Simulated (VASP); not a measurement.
# LuSb (Fm-3m) in VASP: further runs, part 2 of 2

VASP 6.6.1.

### 4 Single point, PBEsol

This run uses another cell than the first one, of 30.32 Å³/atom.

Input file INCAR:

```
PREC     = Accurate       # precision mode
ENCUT    = 520            # plane-wave cutoff, eV
EDIFF    = 1E-6           # SCF threshold, eV
ISMEAR   = 0              # smearing method
SIGMA    = 0.15           # smearing width, eV
LREAL    = F              # projectors in reciprocal space
LASPH    = T              # aspherical terms in the spheres
NELM     = 60             # most SCF steps
ALGO     = Normal         # electronic algorithm
ISIF     = 2              # what is computed and relaxed
LWAVE    = F              # write WAVECAR
LCHARG   = T              # write CHGCAR
GGA      = PS             # functional
LELF     = T              # ELF
LVHAR    = T            
NBANDS   = 22             # bands
```

Input file KPOINTS:

```
Automatic mesh
0
Gamma
  8 8 8
```

Input file POSCAR:

```
LuSb
1.0
    0.0000000000      3.1183097424      3.1183097424
    3.1183097424      0.0000000000      3.1183097424
    3.1183097424      3.1183097424      0.0000000000
Lu Sb
1 1
Direct
    0.0000000000      0.0000000000      0.0000000000
    0.5000000000      0.5000000000      0.5000000000
```

Potentials or basis: VASP PAW PBE potentials, release 64 (Lu, Sb).

The run is started by

```console
> cat potpaw_PBE.64/Lu/POTCAR potpaw_PBE.64/Sb/POTCAR > POTCAR
> mpirun -np 1 vasp_std > vasp.out
```

OUTCAR:

```text
PREC = Accurate
   ENCUT = 520
   EDIFF = 1E-6
   ISMEAR = 0
   LREAL = F
   LASPH = T
   NELM = 60
   ISIF = 2
   GGA = PS

 ion  position               nearest neighbor table
   1  0.000  0.000  0.000-   2 3.12   2 3.12   2 3.12   2 3.12   2 3.12   2 3.12
   2  0.500  0.500  0.500-   1 3.12   1 3.12   1 3.12   1 3.12   1 3.12   1 3.12

  LATTYP: Found a face centered cubic cell.
 ALAT       =     6.2366194848

  Lattice vectors:

 A1 = (   0.0000000000,   3.1183097424,   3.1183097424)
 A2 = (   3.1183097424,   0.0000000000,   3.1183097424)
[... 189 lines left out ...]
      4     -23.2364      2.00000
      5      -5.8281      2.00000
      6      -1.2760      2.00000
[... 589 lines left out ...]
     21       9.5717      0.00000
     22      11.9196      0.00000

 [... further k-points ...]
[... 5 lines left out ...]
  --------------------------------------------------------------------------------------
  -------------------------------------------------------------------------------------
  Total       -2.3021916     -2.3021916     -2.3021916     -0.0000000     -0.0000000     -0.0000000
  in kB      -60.8225033    -60.8225033    -60.8225033     -0.0000000     -0.0000000     -0.0000000
  external PRESSURE =     -60.8225033 kB  Pullay stress =       0.0000000 kB

 VOLUME and BASIS-vectors are now :
 -----------------------------------------------------------------------------
  energy-cutoff  :      520.00
  volume of cell :       60.64
      direct lattice vectors                 reciprocal lattice vectors
     0.000000000  3.118309742  3.118309742    -0.160343276  0.160343276  0.160343276
     3.118309742  0.000000000  3.118309742     0.160343276 -0.160343276  0.160343276
     3.118309742  3.118309742  0.000000000     0.160343276  0.160343276 -0.160343276

 POSITION                                       TOTAL-FORCE (eV/Angst)
 -----------------------------------------------------------------------------------
      0.00000      0.00000      0.00000         0.000000      0.000000      0.000000
      3.11831      3.11831      3.11831         0.000000     -0.000000     -0.000000
 -----------------------------------------------------------------------------------
    total drift:                               -0.000000      0.000000      0.000000

  FREE ENERGIE OF THE ION-ELECTRON SYSTEM (eV)
  ---------------------------------------------------
  free  energy   TOTEN  =       -11.4137533877 eV

  energy  without entropy=      -11.4099867604  energy(sigma->0) =      -11.41187007
```

OSZICAR:

```text
N       E                     dE             d eps       ncg     rms          rms(c)
DAV:   1     0.143209898743E+03    0.14321E+03   -0.11726E+04  1674   0.397E+03
DAV:   2     0.481373915476E+00   -0.14273E+03   -0.13639E+03  1414   0.456E+02
DAV:   3    -0.112124267512E+02   -0.11694E+02   -0.11532E+02  1542   0.859E+01
DAV:   4    -0.117332214102E+02   -0.52079E+00   -0.51860E+00  1876   0.151E+01
DAV:   5    -0.117438180159E+02   -0.10597E-01   -0.10594E-01  1734   0.210E+00    0.596E+00
DAV:   6    -0.114522414495E+02    0.29158E+00   -0.56051E-01  1910   0.165E+01    0.317E+00
DAV:   7    -0.114157086935E+02    0.36533E-01   -0.21775E-01  1992   0.306E+00    0.981E-01
DAV:   8    -0.114136240592E+02    0.20846E-02   -0.30045E-02  1874   0.205E+00    0.187E-01
DAV:   9    -0.114136594128E+02   -0.35354E-04   -0.16753E-03  2022   0.621E-01    0.867E-02
DAV:  10    -0.114137804344E+02   -0.12102E-03   -0.46771E-04  1866   0.238E-01    0.329E-02
DAV:  11    -0.114137528630E+02    0.27571E-04   -0.10509E-04  1970   0.101E-01    0.795E-03
DAV:  12    -0.114137533877E+02   -0.52470E-06   -0.80999E-06  1514   0.159E-02
   1 F= -.11413753E+02 E0= -.11411870E+02  d E =-.376663E-02
```

stdout:

```text
POSCAR found type information on POSCAR LuSb
 POSCAR found :  2 types and       2 ions
 scaLAPACK will be used
 -----------------------------------------------------------------------------
|                                                                             |
|                                                                             |
|     You enforced a specific xc type in the INCAR file but a different       |
|     I HOPE YOU KNOW WHAT YOU ARE DOING!                                     |
|                                                                             |
 -----------------------------------------------------------------------------

 LDA part: xc-table for (Slater+PW92), standard interpolation
 POSCAR, INCAR and KPOINTS ok, starting setup
 FFT: planning ... GRIDC
 FFT: planning ... GRID_SOFT
 FFT: planning ... GRID
 WAVECAR not read
 entering main loop
```

Run time: 1.8 min. Hardware: 1 thread of Intel Xeon 8259CL, shared host; peak memory 0.23 GiB.

Results:

| Property | Result |
| --- | --- |
| Free energy | -11.4138 eV |
| Pressure | -6.1 GPa |
| Band gap on the k mesh | zero (bands 15 and 16 overlap by 1.03 eV) |

Levels at points of the mesh, in eV from the Fermi level:
```
           k point  band 12  band 13  band 14  band 15  band 16  band 17  band 18  band 19
(0.00, 0.00, 0.00)    -5.48     0.69     0.69     0.69     1.21     1.21     1.21     1.84
(0.50, 0.00, 0.00)    -5.46    -4.62    -1.70    -1.70     2.88     3.05     3.05     3.15
(0.50, 0.50, 0.00)    -5.48    -3.17    -0.93    -0.93    -0.34     1.26     2.68     3.73
```

Caveat: the cell stands under tension; the PAW data sets were made with another functional, which shifts forces and pressure a little; spin-orbit coupling is left out, which moves the levels of the heavy elements.

### 5 The runs side by side

| cell | gap on the mesh (eV) | pressure (GPa) |
| --- | --- | --- |
| a = 4.336 Å, angles 60.0°, 2 atoms | none | -3.6 |
| a = 4.373 Å, angles 60.0°, 2 atoms | none | -5.0 |
| a = 4.410 Å, angles 60.0°, 2 atoms | none | -6.1 |

Alike in all rows: task single point; level PBEsol; potentials or basis VASP PAW PBE potentials, release 64 (Lu, Sb); no spin polarisation; k mesh 8 × 8 × 8; cutoff (eV) 520; smearing gaussian 0.15 eV.

Caveats: the cell stands under tension; the PAW data sets were made with another functional, which shifts forces and pressure a little; spin-orbit coupling is left out, which moves the levels of the heavy elements.

Total energies depend on the potentials used, so only differences within one code and one set of settings carry meaning.
